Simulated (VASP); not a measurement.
# SrCd3 (Fm-3m) in VASP: notebook, part 2 of 2

VASP 6.6.1. Earlier steps stand in the parts before.

## Step 3: Relaxation of cell and atoms, PBEsol

This run uses another cell than the first one, of 25.71 Å³/atom.

File INCAR:

```
PREC = Accurate ; ENCUT = 600
EDIFF = 1E-6 ; ISMEAR = 1
SIGMA = 0.02 ; LREAL = False
LASPH = True ; NELM = 60
ALGO = Normal ; ISIF = 3
LWAVE = False ; LCHARG = False
GGA = PS ; IBRION = 2
NSW = 60 ; EDIFFG = -0.03
```

File KPOINTS:

```
regular mesh
0
Gamma
  6 6 6
```

File POSCAR:

```
SrCd3
1.0
    0.0000000000      3.7187610000      3.7187610000
    3.7187610000      0.0000000000      3.7187610000
    3.7187610000      3.7187610000      0.0000000000
Sr Cd
1 3
Direct
    0.0000000000      0.0000000000      0.0000000000
    0.2500000000      0.2500000000      0.2500000000
    0.7500000000      0.7500000000      0.7500000000
    0.5000000000      0.5000000000      0.5000000000
```

Potentials or basis: VASP PAW PBE potentials, release 64 (Sr_sv, Cd).

Run with:

```sh
$ cat potpaw_PBE.64/Sr_sv/POTCAR potpaw_PBE.64/Cd/POTCAR > POTCAR
$ mpirun -np 1 vasp_std > vasp.out
```

OUTCAR:

```text
PREC = Accurate
   ENCUT = 600
   EDIFF = 1E-6
   ISMEAR = 1
   LREAL = False
   LASPH = True
   NELM = 60
   ISIF = 3
   GGA = PS
   IBRION = 2
   NSW = 60
   EDIFFG = -0.03

 ion  position               nearest neighbor table
   1  0.000  0.000  0.000-   3 3.22   3 3.22   3 3.22   2 3.22   3 3.22   2 3.22   2 3.22   2 3.22
                             4 3.72   4 3.72   4 3.72   4 3.72   4 3.72   4 3.72
   2  0.250  0.250  0.250-   1 3.22   1 3.22   1 3.22   1 3.22   4 3.22   4 3.22   4 3.22   4 3.22
                             3 3.72   3 3.72   3 3.72   3 3.72   3 3.72   3 3.72
   3  0.750  0.750  0.750-   4 3.22   4 3.22   4 3.22   1 3.22   4 3.22   1 3.22   1 3.22   1 3.22
                             2 3.72   2 3.72   2 3.72   2 3.72   2 3.72   2 3.72
   4  0.500  0.500  0.500-   2 3.22   2 3.22   2 3.22   2 3.22   3 3.22   3 3.22   3 3.22   3 3.22
                             1 3.72   1 3.72   1 3.72   1 3.72   1 3.72   1 3.72

  LATTYP: Found a face centered cubic cell.
 ALAT       =     7.4375220000

  Lattice vectors:

 A1 = (   0.0000000000,   3.7187610000,   3.7187610000)
 A2 = (   3.7187610000,   0.0000000000,   3.7187610000)
 A3 = (   3.7187610000,   3.7187610000,   0.0000000000)

Analysis of symmetry for initial positions (statically):
=====================================================================
 Subroutine PRICEL returns:
 Original cell was already a primitive cell.

 Routine SETGRP: Setting up the symmetry group for a
 face centered cubic supercell.

 Subroutine GETGRP returns: Found 48 space group operations
 (whereof 48 operations were pure point group operations)
 out of a pool of 48 trial point group operations.

The static configuration has the point symmetry O_h .

Analysis of symmetry for dynamics (positions and initial velocities):
=====================================================================
 Subroutine PRICEL returns:
 Original cell was already a primitive cell.

 Routine SETGRP: Setting up the symmetry group for a
 face centered cubic supercell.

[... 175 lines left out ...]
      3.71876      3.71876      3.71876        -0.000000     -0.000000      0.000000
 -----------------------------------------------------------------------------------
    total drift:                               -0.000000     -0.000000      0.000000

  FREE ENERGIE OF THE ION-ELECTRON SYSTEM (eV)
  ---------------------------------------------------
  free  energy   TOTEN  =        -6.3517124982 eV

  energy  without entropy=       -6.3516003605  energy(sigma->0) =       -6.35167512

--------------------------------------- Ionic step        2  -------------------------------------------

 number of electron      46.0000009 magnetization

 Free energy of the ion-electron system (eV)
  ---------------------------------------------------
  ext. energy  EPLUGINS =         0.00000000
  ---------------------------------------------------
  free energy    TOTEN  =        -6.38194210 eV

  energy without entropy =       -6.38181077  energy(sigma->0) =       -6.38189832

 E-fermi :   2.5737     XC(G=0): -10.5193

 val. band max:        2.5618623071   @ k =  -0.3333   0.1667   0.0000
 cond. band min:       2.6933253746   @ k =   0.1667   0.1667   0.0000
 fundamental gap:      0.1314630674
 Fermi energy:         2.5737143184

 k-point     1 :       0.0000    0.0000    0.0000
  band No.  band energies     occupation
      1     -32.5847      2.00000
      2     -14.7372      2.00000
      3     -14.7372      2.00000
      4     -14.7372      2.00000
      5      -6.4814      2.00000
      6      -6.4814      2.00000
[... 469 lines left out ...]
     26       5.5277      0.00000
     27       6.0429      0.00000

------------------------ aborting loop because EDIFF is reached ----------------------------------------

  FORCE on cell =-STRESS in cart. coord.  units (eV):
  Direction    XX          YY          ZZ          XY          YZ          ZX
  --------------------------------------------------------------------------------------
  -------------------------------------------------------------------------------------
  Total       -0.0825319     -0.0825319     -0.0825319     -0.0000000      0.0000000      0.0000000
  in kB       -1.3448065     -1.3448065     -1.3448065     -0.0000000      0.0000000      0.0000000
  external PRESSURE =      -1.3448065 kB  Pullay stress =       0.0000000 kB

 VOLUME and BASIS-vectors are now :
 -----------------------------------------------------------------------------
  energy-cutoff  :      600.00
  volume of cell :       98.33
      direct lattice vectors                 reciprocal lattice vectors
    -0.000000000  3.663370382  3.663370382    -0.136486336  0.136486336  0.136486336
     3.663370382  0.000000000  3.663370382     0.136486336 -0.136486336  0.136486336
     3.663370382  3.663370382  0.000000000     0.136486336  0.136486336 -0.136486336

 POSITION                                       TOTAL-FORCE (eV/Angst)
 -----------------------------------------------------------------------------------
      3.66337      3.66337      0.00000         0.000000      0.000000     -0.000000
      1.83169      1.83169      1.83169        -0.000000     -0.000000     -0.000000
      5.49506      5.49506      5.49506         0.000000      0.000000      0.000000
      3.66337      3.66337      3.66337         0.000000      0.000000     -0.000000
 -----------------------------------------------------------------------------------
    total drift:                               -0.000000     -0.000000      0.000000

  FREE ENERGIE OF THE ION-ELECTRON SYSTEM (eV)
  ---------------------------------------------------
  free  energy   TOTEN  =        -6.3819420967 eV

  energy  without entropy=       -6.3818107660  energy(sigma->0) =       -6.38189832

 reached required accuracy - stopping structural energy minimisation
```

OSZICAR:

```text
N       E                     dE             d eps       ncg     rms          rms(c)
DAV:   1     0.381427090464E+03    0.38143E+03   -0.25854E+04   864   0.185E+03
DAV:   2     0.113310973270E+02   -0.37010E+03   -0.36108E+03   884   0.438E+02
DAV:   3    -0.630175173234E+01   -0.17633E+02   -0.17461E+02   997   0.970E+01
[... 15 lines left out ...]
DAV:   5    -0.638184287876E+01   -0.14788E-02   -0.56266E-03   952   0.539E-01    0.453E-01
DAV:   6    -0.638198859917E+01   -0.14572E-03   -0.23712E-03  1326   0.325E-01    0.272E-01
DAV:   7    -0.638193400677E+01    0.54592E-04   -0.19217E-04  1043   0.821E-02    0.105E-01
DAV:   8    -0.638194025171E+01   -0.62449E-05   -0.65725E-05  1105   0.502E-02    0.668E-02
DAV:   9    -0.638194213415E+01   -0.18824E-05   -0.74090E-06   931   0.171E-02    0.201E-02
DAV:  10    -0.638194209670E+01    0.37447E-07   -0.10833E-06   677   0.561E-03
   2 F= -.63819421E+01 E0= -.63818983E+01  d E =-.302296E-01
```

Wall time 91 s (1 thread of Intel Xeon Platinum 8259CL at 2.50GHz (Skylake/Cascade Lake), shared host); peak memory 0.28 GiB.

Results:

| Quantity | Value |
| --- | --- |
| Free energy | -6.3819 eV |
| Relaxed volume | 24.58 Å³/atom |
| Relaxed cell | a = 5.181 Å, b = 5.181 Å, c = 5.181 Å, α = 60.00°, β = 60.00°, γ = 60.00° |
| Space group after relaxing (to 0.1 Å) | Fm-3m (No. 225) |
| Energy gained by relaxing | 7.6 meV/atom |
| Ionic steps | 2 |
| Pressure after relaxing | -0.1 GPa |
| Band gap on the k mesh | zero (bands 23 and 24 overlap by 1.52 eV) |

The path:
```tsv
step	energy change (eV)	largest force (eV/Å)	pressure (GPa)	volume (Å³)
1	0.0000	0.0000	-1.92	102.85
2	-0.0302	0.0000	-0.13	98.33
```

Final structure:
```xyz
4
Lattice="0.0000 3.6634 3.6634 3.6634 0.0000 3.6634 3.6634 3.6634 0.0000" Properties=species:S:1:pos:R:3 pbc="T T T"
Sr    3.6634    3.6634    0.0000
Cd    1.8317    1.8317    1.8317
Cd    5.4951    5.4951    5.4951
Cd    3.6634    3.6634    3.6634
```

Caveat: the PAW data sets were made with another functional, which shifts forces and pressure a little.
